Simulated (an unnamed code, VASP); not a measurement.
# Cross-check of BaTe between VASP and the unnamed code, part 2 of 3

Aim: how closely do two programs agree when they are given the same cell, functional and k mesh? The cell is taken from a series of VASP runs on this material, whose earlier steps may have relaxed, scaled or displaced it; both programs get it as it stands.

VASP 6.6.1 and the unnamed code.

So far: Set-up; the unnamed code: zone-centre phonons, LDA.

### Step 3. VASP: zone-centre phonons, LDA

Level of this step: LDA; plane waves and PAW (Ba_sv, Te) (VASP).

The same cell, functional (in two slightly different forms) and mesh now go to VASP, with its own data sets and cutoff.

Lines of VASP's logs that name or quote its potential files are left out.

The input, INCAR:

```
SYSTEM = BaTe
PREC = Accurate
ENCUT = 500
EDIFF = 1E-08
NELM = 100
ISMEAR = 0
SIGMA = 0.03
LREAL = .FALSE.
ALGO = Normal
GGA = CA
NBANDS = 14
LORBIT = 11
LWAVE = .FALSE.
LCHARG = .FALSE.
KPAR = 4
IBRION = 8
LEPSILON = .TRUE.
LPEAD = .TRUE.
ISIF = 2
```

The input, POSCAR:

```
BaTe
1.0
    0.0000000000      3.4130103676      3.4130103676
    3.4130103676      0.0000000000      3.4130103676
    3.4130103676      3.4130103676      0.0000000000
Ba Te
1 1
Direct
    0.0000000000      0.0000000000      0.0000000000
    0.5000000000      0.5000000000      0.5000000000
```

The input, KPOINTS:

```
Automatic mesh
0
Gamma
10 10 10
0 0 0
```

Potentials, in the order of the species: Ba_sv and Te (LDA family, release 64).

The run is started by

```sh
$ mpirun -np 4 vasp_std
```

Numbers of over 12 decimals in the logs are rounded to 6 here.

Output:

```text
[banner, memory and clock lines left out]
running    4 mpi-ranks, on    1 nodes
 distrk:  each k-point on    1 cores,    4 groups
 distr:  one band on    1 cores,    1 groups

 POSCAR found type information on POSCAR BaTe
 POSCAR found :  2 types and       2 ions
 LDA part: xc-table for (Slater(with rela. corr.)+CA(PZ))
 , standard interpolation
 POSCAR, INCAR and KPOINTS ok, starting setup
 FFT: planning ... GRIDC
 FFT: planning ... GRID_SOFT
 FFT: planning ... GRID
 WAVECAR not read
 entering main loop
       N       E                     dE             d eps       ncg     rms          rms(c)
DAV:   1     0.839949118187E+02    0.83995E+02   -0.62473E+03  1316   0.934E+02
DAV:   2    -0.451065254355E+01   -0.88506E+02   -0.81938E+02  1790   0.164E+02
DAV:   3    -0.961873057027E+01   -0.51081E+01   -0.50756E+01  1774   0.424E+01
DAV:   4    -0.975394204735E+01   -0.13521E+00   -0.13515E+00  1754   0.706E+00
DAV:   5    -0.975642303355E+01   -0.24810E-02   -0.24809E-02  1874   0.816E-01    0.424E+00
DAV:   6    -0.962703718546E+01    0.12939E+00   -0.14156E-01  1514   0.185E+00    0.275E+00
DAV:   7    -0.960469565682E+01    0.22342E-01   -0.93271E-02  1562   0.157E+00    0.728E-01
DAV:   8    -0.960363478025E+01    0.10609E-02   -0.12014E-02  1478   0.607E-01    0.155E-01
DAV:   9    -0.960367335899E+01   -0.38579E-04   -0.70959E-04  1496   0.174E-01    0.514E-02
DAV:  10    -0.960366502100E+01    0.83380E-05   -0.61571E-05  1650   0.513E-02    0.161E-02
DAV:  11    -0.960366754850E+01   -0.25275E-05   -0.30635E-05  1514   0.279E-02    0.149E-02
DAV:  12    -0.960366706679E+01    0.48171E-06   -0.23126E-06  1496   0.919E-03    0.950E-03
DAV:  13    -0.960366671158E+01    0.35520E-06   -0.76171E-07  1556   0.434E-03    0.202E-03
DAV:  14    -0.960366668352E+01    0.28066E-07   -0.30168E-07  1562   0.258E-03    0.179E-03
DAV:  15    -0.960366668255E+01    0.97134E-09   -0.17825E-08  1262   0.842E-04
   1 F= -.96036667E+01 E0= -.96036667E+01  d E =-.128180E-19
 Linear response reoptimize wavefunctions to high precision
DAV:   1    -0.960366667928E+01    0.32676E-08   -0.64754E-09  1544   0.429E-04
DAV:   2    -0.960366667931E+01   -0.32060E-10   -0.32943E-10   706   0.114E-04
 Linear response to external field (no local field effect), progress :
  Direction:   1
       N       E                     dE             d eps       ncg     rms          rms(c)
RMM:   1    -0.182677541947E+01   -0.18268E+01   -0.78036E+00  1439   0.426E+00
RMM:   2    -0.189831503257E+01   -0.71540E-01   -0.19620E-01  1535   0.112E+00
RMM:   3    -0.190497623673E+01   -0.66612E-02   -0.21122E-02  1622   0.327E-01
RMM:   4    -0.190553332940E+01   -0.55709E-03   -0.13604E-03  1650   0.847E-02
RMM:   5    -0.190557085580E+01   -0.37526E-04   -0.60049E-05  1647   0.250E-02
RMM:   6    -0.190557440135E+01   -0.35455E-05    0.16080E-05  1547   0.780E-03
RMM:   7    -0.190557470945E+01   -0.30810E-06   -0.28413E-04  1459   0.282E-03
RMM:   8    -0.190557475842E+01   -0.48971E-07   -0.30603E-05  1519   0.100E-03
RMM:   9    -0.190557475851E+01   -0.95075E-10   -0.33470E-05  1428   0.329E-04
RMM:  10    -0.190557476000E+01   -0.14878E-08   -0.27324E-06   883   0.119E-04
RMM:  11    -0.190557476053E+01   -0.52526E-09   -0.38222E-06   406   0.605E-05
RMM:  12    -0.190557475232E+01    0.82074E-08   -0.44588E-07   187   0.442E-05
RMM:  13    -0.190557473487E+01    0.17447E-07   -0.97275E-08    28   0.410E-05
RMM:  14    -0.190557473484E+01    0.35065E-10   -0.24112E-11     8   0.407E-05
 change of polarisation eV/A/(eV/A) component  1 :     3.811     0.757     0.172
 dielectric tensor                  component  1 :     9.673     1.722     0.392
 Linear response to external field (no local field effect), progress :
  Direction:   2
       N       E                     dE             d eps       ncg     rms          rms(c)
RMM:   1    -0.128377042981E+01   -0.12838E+01   -0.54931E+00  1446   0.352E+00
RMM:   2    -0.134281772626E+01   -0.59047E-01   -0.11361E-01  1547   0.928E-01
RMM:   3    -0.134723259976E+01   -0.44149E-02   -0.13960E-02  1644   0.281E-01
RMM:   4    -0.134762687706E+01   -0.39428E-03   -0.87805E-04  1676   0.725E-02
RMM:   5    -0.134765182305E+01   -0.24946E-04   -0.73353E-05  1680   0.211E-02
RMM:   6    -0.134765381227E+01   -0.19892E-05   -0.79302E-05  1599   0.663E-03
RMM:   7    -0.134765402525E+01   -0.21297E-06   -0.16230E-04  1531   0.235E-03
RMM:   8    -0.134765405554E+01   -0.30299E-07   -0.41492E-05  1571   0.829E-04
RMM:   9    -0.134765405848E+01   -0.29383E-08   -0.86849E-06  1466   0.271E-04
RMM:  10    -0.134765406215E+01   -0.36637E-08   -0.64137E-06   892   0.983E-05
RMM:  11    -0.134765406246E+01   -0.31480E-09   -0.42553E-07   420   0.535E-05
RMM:  12    -0.134765404924E+01    0.13218E-07   -0.62529E-07   148   0.426E-05
RMM:  13    -0.134765404930E+01   -0.51835E-10    0.57166E-10    23   0.407E-05
 change of polarisation eV/A/(eV/A) component  2 :     0.757     2.695    -0.176
 dielectric tensor                  component  2 :     1.722     7.134    -0.402
 Linear response to external field (no local field effect), progress :
  Direction:   3
       N       E                     dE             d eps       ncg     rms          rms(c)
RMM:   1    -0.962657334582E+00   -0.96266E+00   -0.29103E+00  1395   0.356E+00
RMM:   2    -0.989068195015E+00   -0.26411E-01   -0.14746E-01  1471   0.926E-01
[...]
Linear response to external field, progress :
  Direction:   2
       N       E                     dE             d eps       ncg     rms          rms(c)
RMM:   1    -0.135722015216E+01   -0.13572E+01   -0.53992E+00  3064   0.378E+00
RMM:   2    -0.140962744875E+01   -0.52407E-01   -0.15375E-01  3241   0.994E-01    0.220E+00
RMM:   3    -0.131126124599E+01    0.98366E-01   -0.13353E-01  4404   0.142E+00    0.110E+00
RMM:   4    -0.133950421683E+01   -0.28243E-01   -0.11874E-01  5447   0.134E+00    0.229E-01
RMM:   5    -0.136118429947E+01   -0.21680E-01   -0.39441E-03  5124   0.304E-01    0.256E-02
RMM:   6    -0.136347846770E+01   -0.22942E-02   -0.11255E-03  6226   0.988E-02    0.126E-02
RMM:   7    -0.136358949035E+01   -0.11102E-03   -0.42197E-04  6024   0.317E-02    0.120E-02
RMM:   8    -0.136391707756E+01   -0.32759E-03   -0.16010E-04  5975   0.142E-02    0.370E-03
RMM:   9    -0.136390553299E+01    0.11545E-04   -0.73762E-05  6146   0.599E-03    0.496E-04
RMM:  10    -0.136392011495E+01   -0.14582E-04   -0.24851E-05  6734   0.204E-03    0.285E-04
RMM:  11    -0.136391083043E+01    0.92845E-05   -0.15445E-05  6206   0.811E-04    0.143E-04
RMM:  12    -0.136391196116E+01   -0.11307E-05   -0.36726E-06  6287   0.306E-04    0.468E-05
RMM:  13    -0.136391226489E+01   -0.30373E-06   -0.28266E-06  4535   0.109E-04    0.152E-05
RMM:  14    -0.136391244508E+01   -0.18019E-06   -0.20962E-07  3385   0.569E-05    0.188E-05
RMM:  15    -0.136391214382E+01    0.30125E-06   -0.44733E-07  2474   0.432E-05    0.155E-06
 change of polarisation eV/A/(eV/A) component  2 :     0.388     2.522     0.020
 dielectric tensor                  component  2 :     0.883     6.739     0.046
 Linear response to external field, progress :
  Direction:   3
       N       E                     dE             d eps       ncg     rms          rms(c)
RMM:   1    -0.135722700700E+01   -0.13572E+01   -0.53993E+00  3064   0.378E+00
RMM:   2    -0.140962358864E+01   -0.52397E-01   -0.15369E-01  3240   0.994E-01    0.220E+00
RMM:   3    -0.131124884548E+01    0.98375E-01   -0.13341E-01  4405   0.142E+00    0.110E+00
RMM:   4    -0.133949352501E+01   -0.28245E-01   -0.11867E-01  5442   0.134E+00    0.228E-01
RMM:   5    -0.136122424864E+01   -0.21731E-01   -0.39819E-03  5127   0.304E-01    0.256E-02
RMM:   6    -0.136347446034E+01   -0.22502E-02   -0.12646E-03  6223   0.984E-02    0.126E-02
RMM:   7    -0.136359186738E+01   -0.11741E-03   -0.32232E-04  6030   0.313E-02    0.119E-02
RMM:   8    -0.136391406206E+01   -0.32219E-03   -0.19196E-04  5971   0.140E-02    0.370E-03
RMM:   9    -0.136390490892E+01    0.91531E-05   -0.79826E-05  6107   0.607E-03    0.495E-04
RMM:  10    -0.136391991228E+01   -0.15003E-04   -0.24803E-05  6725   0.211E-03    0.293E-04
RMM:  11    -0.136391110406E+01    0.88082E-05   -0.17868E-05  6231   0.818E-04    0.145E-04
RMM:  12    -0.136391161863E+01   -0.51456E-06   -0.45627E-06  6307   0.307E-04    0.516E-05
RMM:  13    -0.136391202129E+01   -0.40267E-06   -0.30965E-06  4556   0.108E-04    0.215E-05
RMM:  14    -0.136391224610E+01   -0.22481E-06   -0.34633E-07  3376   0.570E-05    0.214E-05
RMM:  15    -0.136391202411E+01    0.22200E-06   -0.43959E-07  2536   0.440E-05    0.223E-06
 change of polarisation eV/A/(eV/A) component  3 :     0.068     0.325     2.522
 dielectric tensor                  component  3 :     0.154     0.740     6.739
 Linear response DOF=           2
 Linear response progress:
  Degree of freedom:   1/  2
       N       E                     dE             d eps       ncg     rms          rms(c)
RMM:   1    -0.195675812828E+00   -0.19568E+00    0.24241E-01  5043   0.280E+00
RMM:   2    -0.201378356394E+00   -0.57025E-02   -0.27215E-02  5122   0.692E-01    0.846E-02
RMM:   3    -0.202347099442E+00   -0.96874E-03   -0.19057E-03  6019   0.186E-01    0.611E-02
RMM:   4    -0.202650049568E+00   -0.30295E-03   -0.14063E-04  5406   0.692E-02    0.137E-02
RMM:   5    -0.202771218251E+00   -0.12117E-03   -0.13153E-05  5989   0.187E-02    0.474E-03
RMM:   6    -0.202830086097E+00   -0.58868E-04   -0.16542E-06  6088   0.653E-03    0.674E-04
RMM:   7    -0.202833174074E+00   -0.30880E-05   -0.27471E-07  6486   0.184E-03    0.322E-04
RMM:   8    -0.202834231696E+00   -0.10576E-05    0.26039E-07  6178   0.739E-04    0.549E-05
RMM:   9    -0.202833949934E+00    0.28176E-06   -0.11692E-07  6860   0.288E-04    0.289E-05
RMM:  10    -0.202834165930E+00   -0.21600E-06    0.44669E-08  6645   0.115E-04    0.113E-05
RMM:  11    -0.202834177700E+00   -0.11771E-07   -0.59476E-09  6653   0.547E-05    0.600E-06
RMM:  12    -0.202834119712E+00    0.57988E-07    0.12196E-08  6407   0.266E-05    0.951E-07
RMM:  13    -0.202834119786E+00   -0.74254E-10   -0.41160E-09  6371   0.120E-05    0.947E-07
 first order change of Fermi-energy   0.82211E-04
 force on displaced ion       1 direction 1 :  -2.746   0.000   0.000
 Born effective charge ion    1 direction 1 :   2.611   0.000   0.000
 Linear response progress:
  Degree of freedom:   2/  2
       N       E                     dE             d eps       ncg     rms          rms(c)
RMM:   1    -0.532450501458E-01   -0.53245E-01    0.43629E-02  6592   0.853E-01
RMM:   2    -0.526734316844E-01    0.57162E-03   -0.21233E-03  5120   0.212E-01    0.475E-02
RMM:   3    -0.529383875743E-01   -0.26496E-03   -0.25237E-04  5139   0.630E-02    0.355E-02
RMM:   4    -0.532806317365E-01   -0.34224E-03   -0.82497E-05  5082   0.350E-02    0.792E-03
RMM:   5    -0.533461913523E-01   -0.65560E-04   -0.99365E-06  5680   0.104E-02    0.664E-03
RMM:   6    -0.533607033627E-01   -0.14512E-04   -0.11270E-06  5511   0.416E-03    0.195E-03
RMM:   7    -0.533622362890E-01   -0.15329E-05   -0.16452E-06  6067   0.119E-03    0.223E-04
RMM:   8    -0.533611084763E-01    0.11278E-05    0.34080E-06  6381   0.346E-04    0.912E-05
RMM:   9    -0.533609680887E-01    0.14039E-06    0.36318E-07  6549   0.120E-04    0.622E-05
RMM:  10    -0.533610701717E-01   -0.10208E-06    0.10530E-06  6583   0.412E-05    0.645E-06
RMM:  11    -0.533610500977E-01    0.20074E-07   -0.13779E-07  6145   0.173E-05    0.336E-06
RMM:  12    -0.533610492203E-01    0.87742E-09    0.12478E-07  6261   0.594E-06    0.415E-06
RMM:  13    -0.533610439606E-01    0.52596E-08   -0.24161E-09  4749   0.235E-06    0.267E-07
 first order change of Fermi-energy   0.95176E-04
 force on displaced ion       2 direction 1 :  -2.748   0.000   0.000
 Born effective charge ion    2 direction 1 :  -2.612   0.000   0.000
 Born effective charges drift removed
 Linear response finished
```

OUTCAR, selected parts (step 3):

```text
ion  position               nearest neighbor table
   1  0.000  0.000  0.000-   2 3.41   2 3.41   2 3.41   2 3.41   2 3.41   2 3.41
   2  0.500  0.500  0.500-   1 3.41   1 3.41   1 3.41   1 3.41   1 3.41   1 3.41

  LATTYP: Found a face centered cubic cell.
 ALAT       =     6.8260207352

 Subroutine GETGRP returns: Found 48 space group operations
 (whereof 48 operations were pure point group operations)

The static configuration has the point symmetry O_h .

 Found     47 irreducible k-points:

   k-points           NKPTS =     47   k-points in BZ     NKDIM =     47   number of bands    NBANDS=     14

   dimension x,y,z NGX =    36 NGY =   36 NGZ =   36
   dimension x,y,z NGXF=    72 NGYF=   72 NGZF=   72

   ENCUT  =  500.0 eV  36.75 Ry    6.06 a.u.   8.80  8.80  8.80*2*pi/ulx,y,z

   NELECT =      16.0000    total number of electrons

 k-points in reciprocal lattice and weights: Automatic mesh
   0.00000000  0.00000000  0.00000000       0.001
   0.10000000  0.00000000  0.00000000       0.008
   0.20000000  0.00000000  0.00000000       0.008
   0.30000000  0.00000000  0.00000000       0.008
   0.40000000  0.00000000  0.00000000       0.008
   0.50000000  0.00000000  0.00000000       0.004
   0.10000000  0.10000000  0.00000000       0.006
   0.20000000  0.10000000  0.00000000       0.024
   0.30000000  0.10000000  0.00000000       0.024
[...]
-0.30000000  0.40000000  0.20000000       0.024
  -0.30000000  0.50000000  0.20000000       0.012

 average (electrostatic) potential at core
       1 -35.5212       2 -90.8293

  Total        0.5613220      0.5613220      0.5613220      0.0000000      0.0000000      0.0000000
  in kB       11.3104493     11.3104493     11.3104493      0.0000000      0.0000000      0.0000000
  external PRESSURE =      11.3104493 kB  Pullay stress =       0.0000000 kB

  energy-cutoff  :      500.00
  volume of cell :       79.51
      direct lattice vectors                 reciprocal lattice vectors
     0.000000000  3.413010368  3.413010368    -0.146498236  0.146498236  0.146498236
     3.413010368  0.000000000  3.413010368     0.146498236 -0.146498236  0.146498236
     3.413010368  3.413010368  0.000000000     0.146498236  0.146498236 -0.146498236

 POSITION                                       TOTAL-FORCE (eV/Angst)
 -----------------------------------------------------------------------------------
      0.00000      0.00000      0.00000         0.000000      0.000000      0.000000
      3.41301      3.41301      3.41301        -0.000000     -0.000000     -0.000000
 -----------------------------------------------------------------------------------
    total drift:                                0.000000      0.000000      0.000000

 MACROSCOPIC STATIC DIELECTRIC TENSOR (including local field effects in DFT)
 ------------------------------------------------------
           6.740554     0.000000     0.000000
           0.000000     6.740554     0.000000
          -0.000000     0.000000     6.740554
 ------------------------------------------------------

 PIEZOELECTRIC TENSOR (including local field effects)  for field in x, y, z        (C/m^2)
          XX          YY          ZZ          XY          YZ          ZX
  --------------------------------------------------------------------------------
  x     0.00000     0.00000     0.00000     0.00000     0.00000     0.00000
  y     0.00000     0.00000     0.00000     0.00000     0.00000     0.00000
  z     0.00000     0.00000     0.00000     0.00000     0.00000     0.00000

 BORN EFFECTIVE CHARGES (including local field effects) (in |e|, cummulative output)
 ---------------------------------------------------------------------------------
 ion    1
    1     2.61017     0.00000     0.00000
    2     0.00000     2.61017     0.00000
    3     0.00000     0.00000     2.61017
 ion    2
    1    -2.61017     0.00000     0.00000
    2     0.00000    -2.61017     0.00000
    3     0.00000     0.00000    -2.61017

 Eigenvectors and eigenvalues of the dynamical matrix
 ----------------------------------------------------

   1 f  =    3.186041 THz    20.018486 2PiTHz  106.274888 cm-1    13.176401 meV
             X         Y         Z           dx          dy          dz
      0.000000  0.000000  0.000000    -0.693833   -0.000000    0.000000
      3.413010  3.413010  3.413010     0.720136   -0.000000   -0.000000

   2 f  =    3.186041 THz    20.018486 2PiTHz  106.274888 cm-1    13.176401 meV
             X         Y         Z           dx          dy          dz
      0.000000  0.000000  0.000000     0.000000    0.693833   -0.000000
      3.413010  3.413010  3.413010    -0.000000   -0.720136   -0.000000

   3 f  =    3.186041 THz    20.018486 2PiTHz  106.274888 cm-1    13.176401 meV
             X         Y         Z           dx          dy          dz
      0.000000  0.000000  0.000000     0.000000    0.000000   -0.693833
      3.413010  3.413010  3.413010     0.000000    0.000000    0.720136

   4 f/i=    0.000757 THz     0.004757 2PiTHz    0.025257 cm-1     0.003131 meV
             X         Y         Z           dx          dy          dz
      0.000000  0.000000  0.000000     0.592540    0.262209    0.314227
      3.413010  3.413010  3.413010     0.570898    0.252632    0.302750

   5 f/i=    0.000757 THz     0.004757 2PiTHz    0.025257 cm-1     0.003131 meV
             X         Y         Z           dx          dy          dz
      0.000000  0.000000  0.000000    -0.264313    0.667323   -0.058435
      3.413010  3.413010  3.413010    -0.254659    0.642949   -0.056301

   6 f/i=    0.000757 THz     0.004757 2PiTHz    0.025257 cm-1     0.003131 meV
             X         Y         Z           dx          dy          dz
      0.000000  0.000000  0.000000    -0.312459   -0.067250    0.645323
      3.413010  3.413010  3.413010    -0.301047   -0.064794    0.621753

 MACROSCOPIC STATIC DIELECTRIC TENSOR IONIC CONTRIBUTION
 ------------------------------------------------------
           5.644014     0.000000    -0.000000
          -0.000000     5.644014     0.000000
          -0.000000     0.000000     5.644014
 ------------------------------------------------------

 ELASTIC MODULI CONTR FROM IONIC RELAXATION (kBar)
 Direction    XX          YY          ZZ          XY          YZ          ZX
 --------------------------------------------------------------------------------
 XX           0.0000      0.0000      0.0000      0.0000      0.0000      0.0000
 YY           0.0000      0.0000      0.0000      0.0000      0.0000      0.0000
 ZZ           0.0000      0.0000      0.0000      0.0000      0.0000      0.0000
 XY           0.0000      0.0000      0.0000      0.0000      0.0000      0.0000
 YZ           0.0000      0.0000      0.0000      0.0000      0.0000      0.0000
 ZX           0.0000      0.0000      0.0000      0.0000      0.0000      0.0000
 --------------------------------------------------------------------------------

 PIEZOELECTRIC TENSOR IONIC CONTR  for field in x, y, z        (C/m^2)
          XX          YY          ZZ          XY          YZ          ZX
  --------------------------------------------------------------------------------
  x     0.00000     0.00000     0.00000     0.00000     0.00000     0.00000
  y     0.00000     0.00000     0.00000     0.00000     0.00000     0.00000
  z     0.00000     0.00000     0.00000     0.00000     0.00000     0.00000
```

### Step 4. Comparison

Known differences besides the potentials themselves: the two LDA forms differ slightly; the data sets hold 26 valence electrons in the unnamed code (default PAW (the set named soft_2) files) and 16 in VASP; the cutoff is 420 eV in the unnamed code and 500 eV in VASP; VASP's log shows a relativistic correction to its local exchange, the unnamed code's none. Total energies have different zeros and are not compared.

The two programs side by side:

| quantity | unnamed code | VASP | difference |
| --- | --- | --- | --- |
| ε∞ xx | 6.54 | 6.74 | -3.00 % |
| ε∞ yy | 6.54 | 6.74 | -3.00 % |
| ε∞ zz | 6.54 | 6.74 | -3.00 % |
| Born charge of Ba1 (mean of the diagonal) (e) | 2.59 | 2.61 | -0.02 |
| Born charge of Te2 (mean of the diagonal) (e) | -2.59 | -2.61 | +0.02 |
| optical mode 1 to 3 (cm⁻¹) | 103.2 | 106.3 | -2.85 % |

Modes are paired by rising frequency and degeneracy, not by their patterns, so a pair may still set unlike modes beside each other.

(Part 2 of 3 ends here.)

[Lines on the potential files, build, host, timing and source positions are cut from VASP's logs without a mark.]

[Logs are printed without paths, hosts, clocks, repeated set-up lines and the standing remarks that a program may print on its own settings, such as how far it seeks lower states.]

[Hosts, paths, dates, database ids (printed as entryN), source tags and the programs' standing remarks are cut or masked in the printed files.]
